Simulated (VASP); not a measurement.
# CeMg6W (Amm2) in VASP: a series of runs

The runs below take CeMg6W through single point, with PBE.

Everything below comes from runs of VASP 6.6.1. Logs are shortened: lines on timing, memory, paths and dates and some standing lists are left out, and cuts for length are marked.

## Step 1: The crystal as given

The structure is orthorhombic, space group Amm2 (No. 38). Conventional cell: a = 4.860 Å, b = 6.368 Å, c = 11.519 Å, α = 90.00°, β = 90.00°, γ = 90.00°. W (site symmetry mm2) is surrounded by 2 Ce at 2.70 Å and 2 Mg at 3.08 Å. Ce (site symmetry mm2) is surrounded by 2 W at 2.70 Å and 2 Mg at 3.04 Å. Around Mg (site symmetry mm2) lie 10 Mg at 3.07 to 3.31 Å and 2 W at 3.20 Å. Mg (site symmetry m) has 8 Mg at 2.95 to 3.31 Å and 1 W at 3.08 Å and 2 Ce at 3.26 Å as nearest neighbours. Mg (site symmetry mm2) is surrounded by 10 Mg at 3.07 to 3.45 Å and 2 Ce at 3.21 Å. Around Mg (site symmetry m) lie 7 Mg at 2.95 to 3.26 Å and 1 Ce at 3.04 Å and 2 W at 3.23 Å.

The cell comes from a database or a generator and needn't be the stable form of this composition.

## Step 2: Single point, PBE, collinear spin, ferromagnetic start

INCAR

```
PREC = Accurate ; ENCUT = 520
EDIFF = 1E-6 ; ISMEAR = 0
SIGMA = 0.02 ; LREAL = F
LASPH = T ; NELM = 100
ALGO = Fast ; ISIF = 2
LWAVE = F ; LCHARG = F
ISPIN = 2 ; MAGMOM = 0 1 0 0 0 0 0 0
LORBIT = 11 ; LMAXMIX = 6
GGA = PE ; NBANDS = 33
```

KPOINTS

```
Automatic mesh
0
Gamma
  6 5 5
```

POSCAR

```
CeMg6W
1.0
    4.8596700000      0.0000000000      0.0000000000
    0.0000000000      3.1842285000      5.7595695000
    0.0000000000     -3.1842285000      5.7595695000
W Ce Mg
1 1 6
Direct
    0.5000000000      0.6976920000      0.6976920000
    0.0000000000      0.7990490000      0.7990490000
    0.5000000000      0.1730130000      0.1730130000
    0.5000000000      0.1793920000      0.6719680000
    0.5000000000      0.6719680000      0.1793920000
    0.0000000000      0.3355940000      0.3355940000
    0.0000000000      0.3279630000      0.8153290000
    0.0000000000      0.8153290000      0.3279630000
```

Potentials or basis: VASP PAW PBE potentials, release 64 (W_sv, Ce, Mg).

Command:

```console
cat potpaw_PBE.64/W_sv/POTCAR potpaw_PBE.64/Ce/POTCAR potpaw_PBE.64/Mg/POTCAR > POTCAR
mpirun -np 1 vasp_std > vasp.out
```

OUTCAR:

```text
PREC = Accurate
   ENCUT = 520
   EDIFF = 1E-6
   ISMEAR = 0
   LREAL = F
   LASPH = T
   NELM = 100
   ISIF = 2
   ISPIN = 2
   LORBIT = 11
   GGA = PE

 ion  position               nearest neighbor table
   1  0.500  0.698  0.698-   2 2.70   2 2.70   5 3.08   4 3.08   3 3.20   3 3.20   8 3.23   7 3.23
                             7 3.23   8 3.23   4 3.50   5 3.50
   2  0.000  0.799  0.799-   1 2.70   1 2.70   8 3.04   7 3.04   6 3.21   6 3.21   5 3.26   4 3.26
                             4 3.26   5 3.26
   3  0.500  0.173  0.173-   6 3.07   6 3.07   8 3.15   7 3.15   7 3.15   8 3.15   1 3.20   1 3.20
                             5 3.28   4 3.28   4 3.31   5 3.31
   4  0.500  0.179  0.672-   7 2.95   7 2.95   6 3.07   6 3.07   1 3.08   5 3.14   5 3.23   2 3.26
                             2 3.26   3 3.28   3 3.31   1 3.50
   5  0.500  0.672  0.179-   8 2.95   8 2.95   6 3.07   6 3.07   1 3.08   4 3.14   4 3.23   2 3.26
                             2 3.26   3 3.28   3 3.31   1 3.50
   6  0.000  0.336  0.336-   3 3.07   3 3.07   5 3.07   4 3.07   4 3.07   5 3.07   8 3.13   7 3.13
                             2 3.21   2 3.21   8 3.45   7 3.45
   7  0.000  0.328  0.815-   4 2.95   4 2.95   2 3.04   8 3.10   6 3.13   3 3.15   3 3.15   1 3.23
                             1 3.23   8 3.26   6 3.45
   8  0.000  0.815  0.328-   5 2.95   5 2.95   2 3.04   7 3.10   6 3.13   3 3.15   3 3.15   1 3.23
                             1 3.23   7 3.26   6 3.45

  LATTYP: Found a base centered orthorhombic cell.
 ALAT       =     6.3684570000
 B/A-ratio  =     1.8087802116
 C/A-ratio  =     0.7630843704

  Lattice vectors:

 A1 = (   0.0000000000,   3.1842285000,  -5.7595695000)
 A2 = (   0.0000000000,   3.1842285000,   5.7595695000)
 A3 = (   4.8596700000,   0.0000000000,   0.0000000000)

Analysis of symmetry for initial positions (statically):
=====================================================================
 Subroutine PRICEL returns:
 Original cell was already a primitive cell.

 Routine SETGRP: Setting up the symmetry group for a
 base centered orthorhombic supercell.

 Subroutine GETGRP returns: Found  4 space group operations
 (whereof  4 operations were pure point group operations)
 out of a pool of  8 trial point group operations.

The static configuration has the point symmetry C_2v.

Analysis of symmetry for dynamics (positions and initial velocities):
=====================================================================
 Subroutine PRICEL returns:
 Original cell was already a primitive cell.

 Routine SETGRP: Setting up the symmetry group for a
 base centered orthorhombic supercell.

 Subroutine GETGRP returns: Found  4 space group operations
 (whereof  4 operations were pure point group operations)
 out of a pool of  8 trial point group operations.

The dynamic configuration has the point symmetry C_2v.

Analysis of structural, dynamic, and magnetic symmetry:
=====================================================================
 Subroutine PRICEL returns:
 Original cell was already a primitive cell.

 Routine SETGRP: Setting up the symmetry group for a
 base centered orthorhombic supercell.

 Subroutine GETGRP returns: Found  4 space group operations
 (whereof  4 operations were pure point group operations)
 out of a pool of  8 trial point group operations.

The overall configuration has the point symmetry C_2v.

 Subroutine INISYM returns: Found  4 space group operations
 (whereof  4 operations are pure point group operations),
 and found     1 'primitive' translations

----------------------------------------------------------------------------------------

                                     Primitive cell

  volume of cell :     178.2506

  direct lattice vectors                    reciprocal lattice vectors
     4.859670000  0.000000000  0.000000000     0.205775289  0.000000000  0.000000000
     0.000000000  3.184228500  5.759569500     0.000000000  0.157023907  0.086812044
     0.000000000 -3.184228500  5.759569500     0.000000000 -0.157023907  0.086812044

  length of vectors
     4.859670000  6.581181654  6.581181654     0.205775289  0.179423628  0.179423628

  position of ions in fractional coordinates (direct lattice)
     0.500000000  0.697692000  0.697692000
     0.000000000  0.799049000  0.799049000
     0.500000000  0.173013000  0.173013000
     0.500000000  0.179392000  0.671968000
     0.500000000  0.671968000  0.179392000
     0.000000000  0.335594000  0.335594000
     0.000000000  0.327963000  0.815329000
     0.000000000  0.815329000  0.327963000
[... 82 lines left out ...]
   NELM   =    100;   NELMIN=  2; NELMDL= -5     # of ELM steps
   EDIFF  = 0.1E-05   stopping-criterion for ELM
   LREAL  =      F    real-space projection
   EDIFFG = 0.1E-04   stopping-criterion for IOM
   NSW    =      0    number of steps for IOM
   IBRION =     -1    ionic relax: 0-MD 1-quasi-New 2-CG
   NFREE  =      0    steps in history (QN), initial steepest desc. (CG)
   ISIF   =      2    stress and relaxation
   ISYM   =      2    0-nonsym 1-usesym 2-fastsym
   POTIM  = 0.5000    time-step for ionic-motion
   TEBEG  =    0.0;   TEEND  =   0.0 temperature during run
   PSTRESS=    0.0 pullay stress
   NELECT =      38.0000    total number of electrons
   NUPDOWN=      -1.0000    fix difference up-down
   EMIN   =  10.00;   EMAX   =-10.00  energy-range for DOS
   EFERMI =   0.00;   METHOD = LEGACY
   ISMEAR =     0;   SIGMA  =   0.02  broadening in eV -4-tet -1-fermi 0-gaus
   EFERMI_NEDOS =   21; number of points for ismear=-14 and -15
   IALGO  =     68    algorithm
   IMIX   =      4    mixing-type and parameters
     AMIX     =   0.40;   BMIX     =  1.00
     AMIX_MAG =   1.60;   BMIX_MAG =  1.00
  volume/ion in A,a.u.               =      22.28       150.36
  Fermi-wavevector in a.u.,A,eV,Ry     =   0.977970  1.848096 13.012966  0.956426
  Thomas-Fermi vector in A             =   2.108709
   LORBIT       =     11    0 simple, 1 ext, 2 COOP (PROOUT), +10 PAW based schemes
   GGA     = PE    functional components
   LHFCALC =     F    Hartree Fock is set to
   AEXX    =    0.0000 exact exchange contribution
   IVDW    =     0    specifies the selected vdW correction
   LEPSILON=     F    determine dielectric tensor
   LRPA    =     F    only Hartree local field effects (RPA)
 spin polarized calculation
 RMM-DIIS sequential band-by-band and
 Gauss-broadening in eV      SIGMA  =   0.02
  energy-cutoff  :      520.00
  volume of cell :      178.25
 maximum number of plane-waves:      4826
   NGX = 19   NGY = 25   NGZ = 25

 number of electron      38.0000001 magnetization      -0.0033824

 number of electron      38.0000001 magnetization       0.0053193

 Free energy of the ion-electron system (eV)
  ---------------------------------------------------
  ext. energy  EPLUGINS =         0.00000000
  ---------------------------------------------------
  free energy    TOTEN  =       -25.71867885 eV

  energy without entropy =      -25.71767755  energy(sigma->0) =      -25.71817820

 E-fermi :   4.2037     XC(G=0):  -9.4208

 val. band max:        4.1780570872   @ k =   0.5000   0.2000  -0.0000
 cond. band min:       4.2100184940   @ k =   0.0000  -0.4000   0.4000
 fundamental gap:      0.0319614068
 Fermi energy:         4.2036724577

 spin component 1

 k-point     1 :       0.0000    0.0000    0.0000
  band No.  band energies     occupation
      1     -69.3781      1.00000
      2     -33.6446      1.00000
      3     -33.6102      1.00000
      4     -33.5447      1.00000
      5     -30.0024      1.00000
      6     -13.0604      1.00000
[... 805 lines left out ...]
     30       6.1098      0.00000
     31       6.7554      0.00000

 [... further k-points ...]

 spin component 2

 k-point     1 :       0.0000    0.0000    0.0000
  band No.  band energies     occupation
      1     -69.3781      1.00000
      2     -33.6446      1.00000
      3     -33.6103      1.00000
      4     -33.5447      1.00000
      5     -30.0002      1.00000
      6     -13.0586      1.00000
[... 805 lines left out ...]
     30       6.1103      0.00000
     31       6.7558      0.00000

 [... further k-points ...]

 [bands above 31 left out]

------------------------ aborting loop because EDIFF is reached ----------------------------------------

  FORCE on cell =-STRESS in cart. coord.  units (eV):
  Direction    XX          YY          ZZ          XY          YZ          ZX
  --------------------------------------------------------------------------------------
  -------------------------------------------------------------------------------------
  Total       -0.0319445     -0.0726989      0.0181613      0.0000000      0.0000000      0.0000000
  in kB       -0.2871284     -0.6534423      0.1632400      0.0000000      0.0000000      0.0000000
  external PRESSURE =      -0.2591102 kB  Pullay stress =       0.0000000 kB

 VOLUME and BASIS-vectors are now :
 -----------------------------------------------------------------------------
  energy-cutoff  :      520.00
  volume of cell :      178.25
      direct lattice vectors                 reciprocal lattice vectors
     4.859670000  0.000000000  0.000000000     0.205775289  0.000000000  0.000000000
     0.000000000  3.184228500  5.759569500     0.000000000  0.157023907  0.086812044
     0.000000000 -3.184228500  5.759569500     0.000000000 -0.157023907  0.086812044

 POSITION                                       TOTAL-FORCE (eV/Angst)
 -----------------------------------------------------------------------------------
      2.42984      0.00000      8.03681         0.000000     -0.000000     -0.102562
      0.00000      0.00000      9.20436         0.000000     -0.000000     -0.001308
      2.42984      0.00000      1.99296         0.000000     -0.000000      0.080164
      2.42984     -1.56847      4.90347         0.000000     -0.013222      0.004811
      2.42984      1.56847      4.90347         0.000000      0.013222      0.004811
      0.00000      0.00000      3.86575         0.000000     -0.000000      0.011499
      0.00000     -1.55188      6.58487         0.000000     -0.025328      0.001292
      0.00000      1.55188      6.58487         0.000000      0.025328      0.001292
 -----------------------------------------------------------------------------------
    total drift:                                0.000000      0.000000     -0.003146

  FREE ENERGIE OF THE ION-ELECTRON SYSTEM (eV)
  ---------------------------------------------------
  free  energy   TOTEN  =       -25.7186788456 eV

  energy  without entropy=      -25.7176775489  energy(sigma->0) =      -25.71817820

 total charge

# of ion       s       p       d       f       tot
--------------------------------------------------
    1        2.409   6.085   3.424   0.000  11.918
    2        2.064   5.612   1.293   0.996   9.965
    3        0.193   0.128   0.014   0.000   0.335
    4        0.218   0.137   0.015   0.000   0.369
    5        0.218   0.137   0.015   0.000   0.369
    6        0.237   0.132   0.013   0.000   0.382
    7        0.216   0.139   0.015   0.000   0.370
    8        0.216   0.139   0.015   0.000   0.370
--------------------------------------------------
tot          5.771  12.508   4.803   0.996  24.078

 magnetization (x)

# of ion       s       p       d       f       tot
--------------------------------------------------
    1        0.000   0.000  -0.000   0.000  -0.000
    2       -0.000  -0.000   0.000   0.003   0.003
    3       -0.000  -0.000   0.000   0.000  -0.000
    4       -0.000   0.000   0.000   0.000   0.000
    5       -0.000   0.000   0.000   0.000   0.000
    6       -0.000   0.000   0.000   0.000   0.000
    7        0.000   0.000   0.000   0.000   0.000
    8        0.000   0.000   0.000   0.000   0.000
--------------------------------------------------
tot         -0.000   0.000   0.000   0.003   0.003
```

Run time: 36 min. Hardware: 1 thread of Intel Xeon Platinum 8375C at 2.90GHz (Ice Lake), shared host; peak memory 0.62 GiB.

Results:

| Item | Value |
| --- | --- |
| Free energy | -25.7187 eV |
| Pressure | 0.0 GPa |
| Largest force | 0.103 eV/Å |
| Band gap on the k mesh | none (metal or under the smearing width) |
| Net moment | 0.01 μB per cell |
| Valence electrons inside the program's atomic spheres | W 11.92; Ce 9.96; Mg 0.34, 0.37, 0.38 |

Forces on the atoms (eV/Å):
```
W    0.000  0.000 -0.103
Ce   0.000  0.000 -0.001
Mg   0.000  0.000  0.080
Mg   0.000 -0.013  0.005
Mg   0.000  0.013  0.005
Mg   0.000  0.000  0.011
Mg   0.000 -0.025  0.001
Mg   0.000  0.025  0.001
```

Levels at points of the mesh, in eV from the Fermi level:
Spin up:
```
           k point  band 17  band 18  band 19  band 20  band 21  band 22
(0.00, 0.00, 0.00)    -1.06    -0.47     0.08     0.18     0.42     0.47
(0.50, 0.00, 0.00)    -1.01    -0.86    -0.73    -0.17    -0.05     0.48
```
Spin down:
| k point | band 16 | band 17 | band 18 | band 19 | band 20 | band 21 | band 22 | band 23 |
| --- | --- | --- | --- | --- | --- | --- | --- | --- |
| (0.00, 0.00, 0.00) | -1.13 | -1.06 | -0.47 | 0.08 | 0.18 | 0.42 | 0.47 | 0.53 |
| (0.50, 0.00, 0.00) | -1.09 | -1.01 | -0.86 | -0.73 | -0.17 | -0.05 | 0.49 | 0.56 |

Caveat: the magnetic or orbital state may not be the lowest; without U or exact exchange the f levels are misplaced, which can close gaps and shift moments and volumes.

## Step 3: Single point, PBE, collinear spin, ferromagnetic start

run.py

```python
from ase.calculators.vasp import Vasp
from ase.dft.bandgap import bandgap
from ase.io import read

atoms = read('CeMg6W.xyz')
atoms.set_initial_magnetic_moments([0.0, 1.0, 0.0, 0.0, 0.0, 0.0, 0.0, 0.0])
calc = Vasp(
    directory='calc',
    xc='pbe',
    pp='PBE',
    setups={'base': 'minimal', 'W': '_sv'},
    prec='Accurate',
    encut=520,
    ediff=1e-06,
    ismear=0,
    sigma=0.02,
    lreal=False,
    lasph=True,
    nelm=150,
    algo='Fast',
    isif=2,
    lwave=False,
    lcharg=False,
    ispin=2,
    lorbit=11,
    lmaxmix=6,
    kpts=[6, 5, 5],
    gamma=True,
    nbands=33,
)
atoms.calc = calc

print('energy (eV):', atoms.get_potential_energy())
print('free energy (eV):', atoms.get_potential_energy(force_consistent=True))
print('forces (eV/A):')
print(atoms.get_forces())
print('stress (eV/A^3, Voigt):', atoms.get_stress())
print('Fermi level (eV):', calc.get_fermi_level())
print('moment (muB):', atoms.get_magnetic_moment())
print('site moments (muB):', atoms.get_magnetic_moments())
gap, top, bottom = bandgap(calc)
print('band gap (eV):', gap, 'from (spin, k, band)', top, 'to', bottom)
```

CeMg6W.xyz

```xyz
8
Lattice="4.8596700000 0.0000000000 0.0000000000 0.0000000000 3.1842285000 5.7595695000 0.0000000000 -3.1842285000 5.7595695000" Properties=species:S:1:pos:R:3 pbc="T T T"
W      2.4298350000      0.0000000000      8.0368111272
Ce     0.0000000000      0.0000000000      9.2043564988
Mg     2.4298350000      0.0000000000      1.9929607958
Mg     2.4298350000     -1.5684745376      4.9034670895
Mg     2.4298350000      1.5684745376      4.9034670895
Mg     0.0000000000      0.0000000000      3.8657539336
Mg     0.0000000000     -1.5518847071      6.5848697328
Mg     0.0000000000      1.5518847071      6.5848697328
```

Potentials or basis: VASP PAW PBE potentials, release 64 (W_sv, Ce, Mg).

Command:

```console
python run.py
```

Run time: 37 min. Hardware: 1 thread of Intel Xeon Platinum 8375C at 2.90GHz (Ice Lake), shared host; peak memory 0.61 GiB.

The run converged. Its results:

* Free energy: -25.7187 eV
* Pressure: 0.0 GPa
* Largest force: 0.103 eV/Å
* Band gap on the k mesh: none (metal or under the smearing width)
* Net moment: 0.01 μB per cell
* Valence electrons inside the program's atomic spheres: W 11.92; Ce 9.96; Mg 0.34, 0.37, 0.38

Forces on the atoms (eV/Å):
```
W    0.000  0.000 -0.103
Ce   0.000  0.000 -0.001
Mg   0.000  0.000  0.080
Mg   0.000 -0.013  0.005
Mg   0.000  0.013  0.005
Mg   0.000  0.000  0.011
Mg   0.000 -0.025  0.001
Mg   0.000  0.025  0.001
```

Levels at points of the mesh, in eV from the Fermi level:
Spin up:
| k point | band 15 | band 16 | band 17 | band 18 | band 19 | band 20 | band 21 | band 22 | band 23 | band 24 |
| --- | --- | --- | --- | --- | --- | --- | --- | --- | --- | --- |
| (0.00, 0.00, 0.00) | -1.33 | -1.13 | -1.06 | -0.47 | 0.08 | 0.18 | 0.42 | 0.47 | 0.52 | 0.53 |
| (0.50, 0.00, 0.00) | -1.34 | -1.09 | -1.01 | -0.86 | -0.73 | -0.17 | -0.05 | 0.48 | 0.56 | 0.58 |
Spin down:
```csv
k point,band 17,band 18,band 19,band 20,band 21,band 22
"(0.00, 0.00, 0.00)",-1.06,-0.47,0.08,0.18,0.42,0.47
"(0.50, 0.00, 0.00)",-1.01,-0.86,-0.73,-0.17,-0.05,0.49
```

Caveat: the magnetic or orbital state may not be the lowest; without U or exact exchange the f levels are misplaced, which can close gaps and shift moments and volumes. The state reached can hang on the start; a lower one may exist.
